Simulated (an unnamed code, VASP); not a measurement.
# Cross-check of FeBiO3 between VASP and the unnamed code, part 2 of 3

Aim: how closely do two programs agree when they are given the same cell, functional and k mesh? The cell is taken from a series of runs on this material, whose earlier steps may have relaxed, scaled, displaced or heated it; both programs get it as it stands.

VASP 6.6.1 and the unnamed code.

So far: Set-up; the unnamed code: dielectric response, PBEsol, DFT+U.

## Step 3: VASP: dielectric response, PBEsol, DFT+U

Level of this step: PBEsol, DFT+U (Fe d 5.3 eV), spin-polarised from an antiferromagnetic start; plane waves and PAW (Bi_d, Fe, O) (VASP).

The same cell, functional and mesh now go to VASP, with its own data sets and cutoff.

Lines of VASP's logs that name or quote its potential files are left out.

Input file INCAR:

```
SYSTEM = FeBiO3
PREC = Accurate
ENCUT = 520
EDIFF = 1E-08
NELM = 100
ISMEAR = 0
SIGMA = 0.01
LREAL = .FALSE.
ALGO = Normal
GGA = PS
NBANDS = 56
ISPIN = 2
MAGMOM = -0 0 3.85 -3.85 0.04 0.04 0.04 -0.04 -0.04 -0.04
LDAU = .TRUE.
LDAUTYPE = 2
LDAUL = -1 2 -1
LDAUU = 0 5.3 0
LDAUJ = 0 0 0
LDAUPRINT = 1
LASPH = .TRUE.
LMAXMIX = 4
LORBIT = 11
LWAVE = .FALSE.
LCHARG = .FALSE.
KPAR = 4
ISIF = 2
LEPSILON = .TRUE.
```

Input file POSCAR:

```
FeBiO3
1.0
    2.7938000000      1.6130011821      4.6223333333
   -2.7938000000      1.6130011821      4.6223333333
    0.0000000000     -3.2260023641      4.6223333333
Bi Fe O
2 2 6
Direct
    0.5000000000      0.5000000000      0.5000000000
    0.0000000000      0.0000000000      0.0000000000
    0.2788000000      0.2788000000      0.2788000000
    0.7788000000      0.7788000000      0.7788000000
    0.5577000000      0.1027000000      0.9767000000
    0.1027000000      0.9767000000      0.5577000000
    0.9767000000      0.5577000000      0.1027000000
    0.0577000000      0.4767000000      0.6027000000
    0.6027000000      0.0577000000      0.4767000000
    0.4767000000      0.6027000000      0.0577000000
```

Input file KPOINTS:

```
Automatic mesh
0
Gamma
5 5 5
0 0 0
```

Potentials, in the order of the species: Bi_d, Fe and O (PBE family, release 64).

Started as:

```console
mpirun -np 4 vasp_std
```

What it wrote:

```text
[banner, memory and clock lines left out]
running    4 mpi-ranks, on    1 nodes
 distrk:  each k-point on    1 cores,    4 groups
 distr:  one band on    1 cores,    1 groups

 POSCAR found type information on POSCAR BiFeO
 POSCAR found :  3 types and      10 ions
|                                                                             |
|               ----> ADVICE to this user running VASP <----                  |
|                                                                             |
|     You enforced a specific xc type in the INCAR file but a different       |
|     [... a line on the potential file left out ...]
|     I HOPE YOU KNOW WHAT YOU ARE DOING!                                     |
|                                                                             |

 LDA part: xc-table for (Slater+PW92), standard interpolation
 POSCAR, INCAR and KPOINTS ok, starting setup
 FFT: planning ... GRIDC
 FFT: planning ... GRID_SOFT
 FFT: planning ... GRID
 WAVECAR not read
 entering main loop
       N       E                     dE             d eps       ncg     rms          rms(c)
DAV:   1     0.111780830710E+04    0.11178E+04   -0.38153E+04  4256   0.181E+03
DAV:   2     0.133516791875E+03   -0.98429E+03   -0.91450E+03  4288   0.530E+02
DAV:   3    -0.666545949979E+02   -0.20017E+03   -0.18874E+03  4944   0.235E+02
DAV:   4    -0.811173377942E+02   -0.14463E+02   -0.14284E+02  4984   0.670E+01
DAV:   5    -0.816513629325E+02   -0.53403E+00   -0.53356E+00  5928   0.133E+01    0.403E+01
DAV:   6    -0.647713291070E+02    0.16880E+02   -0.76143E+01  6816   0.120E+02    0.527E+01
DAV:   7    -0.663489482515E+02   -0.15776E+01   -0.17531E+01  5120   0.364E+01    0.260E+01
DAV:   8    -0.661917885336E+02    0.15716E+00   -0.23486E+00  6248   0.824E+00    0.186E+01
DAV:   9    -0.661110266312E+02    0.80762E-01   -0.63229E-01  5568   0.117E+01    0.697E+00
DAV:  10    -0.661401622278E+02   -0.29136E-01   -0.11323E-01  4816   0.475E+00    0.166E+00
DAV:  11    -0.661266796717E+02    0.13483E-01   -0.31097E-02  5152   0.214E+00    0.108E+00
DAV:  12    -0.661219995736E+02    0.46801E-02   -0.40609E-02  6392   0.241E+00    0.557E-01
DAV:  13    -0.661231525426E+02   -0.11530E-02   -0.81097E-03  5288   0.492E-01    0.112E-01
DAV:  14    -0.661232110175E+02   -0.58475E-04   -0.12332E-03  5912   0.386E-01    0.503E-02
DAV:  15    -0.661232598960E+02   -0.48878E-04   -0.19271E-04  5984   0.105E-01    0.571E-02
DAV:  16    -0.661232535696E+02    0.63264E-05   -0.23922E-05  6088   0.386E-02    0.143E-02
DAV:  17    -0.661232515465E+02    0.20231E-05   -0.49903E-06  6296   0.231E-02    0.160E-02
DAV:  18    -0.661232513122E+02    0.23423E-06   -0.10889E-06  6608   0.105E-02    0.352E-03
DAV:  19    -0.661232511574E+02    0.15486E-06   -0.33038E-07  4656   0.375E-03    0.364E-03
DAV:  20    -0.661232511267E+02    0.30712E-07   -0.11028E-07  4840   0.424E-03    0.251E-03
DAV:  21    -0.661232510732E+02    0.53421E-07   -0.25082E-08  3816   0.169E-03    0.151E-03
DAV:  22    -0.661232510645E+02    0.87985E-08   -0.95159E-09  2664   0.551E-04
   1 F= -.66123251E+02 E0= -.66123251E+02  d E =-.293187E-68  mag=     0.0000
 Linear response reoptimize wavefunctions to high precision
DAV:   1    -0.661232510624E+02    0.20327E-08   -0.17145E-09  2648   0.399E-04
DAV:   2    -0.661232510624E+02   -0.18190E-11   -0.53326E-10  2608   0.137E-04
 Linear response G [H, r] |phi>, progress :
  Direction:   1
       N       E                     dE             d eps       ncg     rms
RMM:   1    -0.285338713774E+03   -0.28534E+03    0.11444E+03  5962   0.222E+02
RMM:   2    -0.287969325709E+03   -0.26306E+01   -0.14981E+02  7284   0.716E+01
RMM:   3    -0.291865006932E+03   -0.38957E+01   -0.23389E+01  8570   0.221E+01
RMM:   4    -0.291994505789E+03   -0.12950E+00   -0.23283E+00  9077   0.708E+00
RMM:   5    -0.292024036605E+03   -0.29531E-01   -0.30692E-01  9007   0.244E+00
RMM:   6    -0.292032372242E+03   -0.83356E-02   -0.55322E-02  9151   0.956E-01
RMM:   7    -0.292032619905E+03   -0.24766E-03   -0.11576E-02  9161   0.401E-01
RMM:   8    -0.292032555861E+03    0.64044E-04   -0.18081E-03  9338   0.186E-01
RMM:   9    -0.292032690890E+03   -0.13503E-03   -0.61193E-04  9307   0.633E-02
RMM:  10    -0.292032666670E+03    0.24220E-04   -0.62462E-05  9515   0.274E-02
RMM:  11    -0.292032681070E+03   -0.14400E-04   -0.14924E-04  9747   0.126E-02
RMM:  12    -0.292032673019E+03    0.80512E-05   -0.58296E-05  9759   0.658E-03
RMM:  13    -0.292032673508E+03   -0.48942E-06   -0.60846E-05  9671   0.400E-03
RMM:  14    -0.292032671341E+03    0.21676E-05   -0.38678E-05  9393   0.294E-03
RMM:  15    -0.292032671419E+03   -0.78488E-07   -0.39317E-05  8825   0.249E-03
RMM:  16    -0.292032669288E+03    0.21307E-05   -0.17966E-05  8465   0.231E-03
RMM:  17    -0.292032670548E+03   -0.12595E-05   -0.30541E-05  8250   0.224E-03
[...]
RMM:  17    -0.291364372034E+03   -0.23201E-06   -0.13077E-06  7890   0.234E-03
RMM:  18    -0.291364372176E+03   -0.14189E-06   -0.27116E-06  7751   0.233E-03
 Linear response to external field (no local field effect), progress :
  Direction:   1
       N       E                     dE             d eps       ncg     rms          rms(c)
RMM:   1    -0.886932113775E+00   -0.88693E+00    0.12542E+00  5787   0.148E+01
[...]
RMM:   7    -0.214884052380E+01   -0.99245E-05   -0.42599E-05  8959   0.160E-02
RMM:   8    -0.214884118486E+01   -0.66106E-06   -0.42243E-06  9056   0.600E-03
RMM:   9    -0.214884132284E+01   -0.13798E-06   -0.12251E-06  9050   0.268E-03
RMM:  10    -0.214884133007E+01   -0.72240E-08   -0.21381E-07  8764   0.123E-03
RMM:  11    -0.214884133724E+01   -0.71684E-08   -0.83577E-08  8143   0.642E-04
 change of polarisation eV/A/(eV/A) component  3 :     0.161     0.211     4.298
 dielectric tensor                  component  3 :     0.233     0.306     7.222
 Linear response to external field, progress :
  Direction:   1
       N       E                     dE             d eps       ncg     rms          rms(c)
RMM:   1    -0.871177011379E+00   -0.87118E+00    0.12651E+00 19181   0.148E+01
RMM:   2    -0.199267443189E+01   -0.11215E+01    0.21958E+00 19668   0.606E+00    0.303E+00
RMM:   3    -0.238727084560E+01   -0.39460E+00   -0.20673E-01 22360   0.333E+00    0.166E+00
RMM:   4    -0.243766090581E+01   -0.50390E-01   -0.10370E-01 28269   0.131E+00    0.977E-01
RMM:   5    -0.248783880127E+01   -0.50178E-01   -0.19029E-02 28010   0.715E-01    0.460E-01
RMM:   6    -0.250334933556E+01   -0.15511E-01   -0.30826E-03 29085   0.257E-01    0.146E-01
RMM:   7    -0.251035242119E+01   -0.70031E-02   -0.94683E-04 28588   0.102E-01    0.609E-02
RMM:   8    -0.251397215870E+01   -0.36197E-02   -0.67782E-04 27962   0.597E-02    0.286E-02
RMM:   9    -0.251497499722E+01   -0.10028E-02   -0.15385E-04 27218   0.258E-02    0.119E-02
RMM:  10    -0.251518068035E+01   -0.20568E-03   -0.14405E-04 27438   0.117E-02    0.591E-03
RMM:  11    -0.251534295752E+01   -0.16228E-03   -0.48274E-05 26362   0.581E-03    0.177E-03
RMM:  12    -0.251538623077E+01   -0.43273E-04   -0.11893E-05 28631   0.271E-03    0.884E-04
RMM:  13    -0.251540059634E+01   -0.14366E-04   -0.95811E-06 28763   0.127E-03    0.492E-04
RMM:  14    -0.251540191879E+01   -0.13224E-05   -0.56605E-06 27716   0.483E-04    0.161E-04
RMM:  15    -0.251540199093E+01   -0.72137E-07   -0.19203E-06 29598   0.223E-04    0.725E-05
RMM:  16    -0.251540185092E+01    0.14000E-06   -0.10595E-06 24623   0.133E-04    0.411E-05
RMM:  17    -0.251540145357E+01    0.39735E-06   -0.31844E-07 19599   0.942E-05    0.123E-05
RMM:  18    -0.251540125852E+01    0.19505E-06   -0.17488E-07 15597   0.833E-05    0.601E-06
 change of polarisation eV/A/(eV/A) component  1 :     4.664    -0.001    -0.000
 dielectric tensor                  component  1 :     7.753    -0.001    -0.000
 Linear response to external field, progress :
  Direction:   2
       N       E                     dE             d eps       ncg     rms          rms(c)
RMM:   1    -0.880417715258E+00   -0.88042E+00    0.11727E+00 11831   0.148E+01
RMM:   2    -0.199013370681E+01   -0.11097E+01    0.21967E+00 12172   0.608E+00    0.303E+00
RMM:   3    -0.238573512049E+01   -0.39560E+00   -0.20030E-01 13767   0.334E+00    0.166E+00
RMM:   4    -0.243780511518E+01   -0.52070E-01   -0.10726E-01 17464   0.131E+00    0.979E-01
RMM:   5    -0.248770158021E+01   -0.49896E-01   -0.19322E-02 17396   0.715E-01    0.464E-01
RMM:   6    -0.250341374614E+01   -0.15712E-01   -0.36646E-03 18029   0.257E-01    0.145E-01
RMM:   7    -0.251038633717E+01   -0.69726E-02   -0.12017E-03 17597   0.102E-01    0.609E-02
RMM:   8    -0.251400992860E+01   -0.36236E-02   -0.10026E-03 17285   0.599E-02    0.284E-02
RMM:   9    -0.251498429754E+01   -0.97437E-03   -0.19538E-04 16843   0.259E-02    0.118E-02
RMM:  10    -0.251519759750E+01   -0.21330E-03   -0.22177E-04 16994   0.120E-02    0.575E-03
RMM:  11    -0.251535497850E+01   -0.15738E-03   -0.10333E-04 16382   0.578E-03    0.178E-03
RMM:  12    -0.251538755591E+01   -0.32577E-04   -0.16657E-05 17835   0.264E-03    0.883E-04
RMM:  13    -0.251540189902E+01   -0.14343E-04   -0.21355E-05 17605   0.125E-03    0.452E-04
RMM:  14    -0.251540302899E+01   -0.11300E-05   -0.86736E-06 17380   0.479E-04    0.152E-04
RMM:  15    -0.251540302435E+01    0.46428E-08   -0.25428E-06 18316   0.218E-04    0.722E-05
RMM:  16    -0.251540263223E+01    0.39212E-06   -0.10883E-06 15220   0.130E-04    0.338E-05
RMM:  17    -0.251540225917E+01    0.37306E-06   -0.14079E-07 11907   0.926E-05    0.964E-06
 change of polarisation eV/A/(eV/A) component  2 :     0.106     4.664     0.000
 dielectric tensor                  component  2 :     0.154     7.753     0.000
 Linear response to external field, progress :
  Direction:   3
       N       E                     dE             d eps       ncg     rms          rms(c)
RMM:   1    -0.814815526370E+00   -0.81482E+00    0.15292E+00  5935   0.144E+01
RMM:   2    -0.182926820493E+01   -0.10145E+01    0.16958E+00  6204   0.562E+00    0.305E+00
RMM:   3    -0.211274768019E+01   -0.28348E+00   -0.25715E-01  7109   0.323E+00    0.217E+00
RMM:   4    -0.214372493387E+01   -0.30977E-01   -0.92336E-02  7356   0.155E+00    0.216E+00
RMM:   5    -0.216753869652E+01   -0.23814E-01   -0.21928E-02  8096   0.704E-01    0.632E-01
RMM:   6    -0.220332299996E+01   -0.35784E-01   -0.94421E-03  7410   0.484E-01    0.363E-01
RMM:   7    -0.221612349325E+01   -0.12800E-01   -0.24243E-03  8021   0.217E-01    0.129E-01
RMM:   8    -0.221904513541E+01   -0.29216E-02   -0.61989E-04  7692   0.106E-01    0.514E-02
RMM:   9    -0.222085192049E+01   -0.18068E-02   -0.73851E-05  8482   0.443E-02    0.326E-02
RMM:  10    -0.222168716227E+01   -0.83524E-03   -0.15214E-05  8209   0.186E-02    0.808E-03
RMM:  11    -0.222198390752E+01   -0.29675E-03   -0.14245E-05  8477   0.843E-03    0.400E-03
RMM:  12    -0.222204392483E+01   -0.60017E-04   -0.71259E-06  8206   0.447E-03    0.163E-03
RMM:  13    -0.222207239712E+01   -0.28472E-04   -0.69359E-07  8607   0.207E-03    0.752E-04
RMM:  14    -0.222208236590E+01   -0.99688E-05    0.66335E-07  8790   0.885E-04    0.447E-04
RMM:  15    -0.222208553486E+01   -0.31690E-05   -0.13028E-07  8618   0.405E-04    0.146E-04
RMM:  16    -0.222208490765E+01    0.62721E-06   -0.86506E-08  8477   0.210E-04    0.159E-04
RMM:  17    -0.222208479462E+01    0.11303E-06    0.26319E-07  7296   0.128E-04    0.428E-05
RMM:  18    -0.222208391662E+01    0.87800E-06    0.26764E-07  5510   0.999E-05    0.154E-05
RMM:  19    -0.222208386151E+01    0.55114E-07    0.28815E-07  4233   0.909E-05    0.380E-06
 change of polarisation eV/A/(eV/A) component  3 :     0.157     0.195     4.109
 dielectric tensor                  component  3 :     0.228     0.283     6.949
 Born effective charges drift removed
```

Hardware: 4 MPI ranks of Intel Xeon 6975P-C (Granite Rapids), shared host.

(Part 2 of 3 ends here.)

[Lines on the potential files, build, host, timing and source positions are cut from VASP's logs without a mark.]

[Logs are printed without paths, hosts, clocks, repeated set-up lines and the standing remarks that a program may print on its own settings, such as how far it seeks lower states.]

[Hosts, paths, dates, database ids (printed as entryN), source tags and the programs' standing remarks are cut or masked in the printed files.]
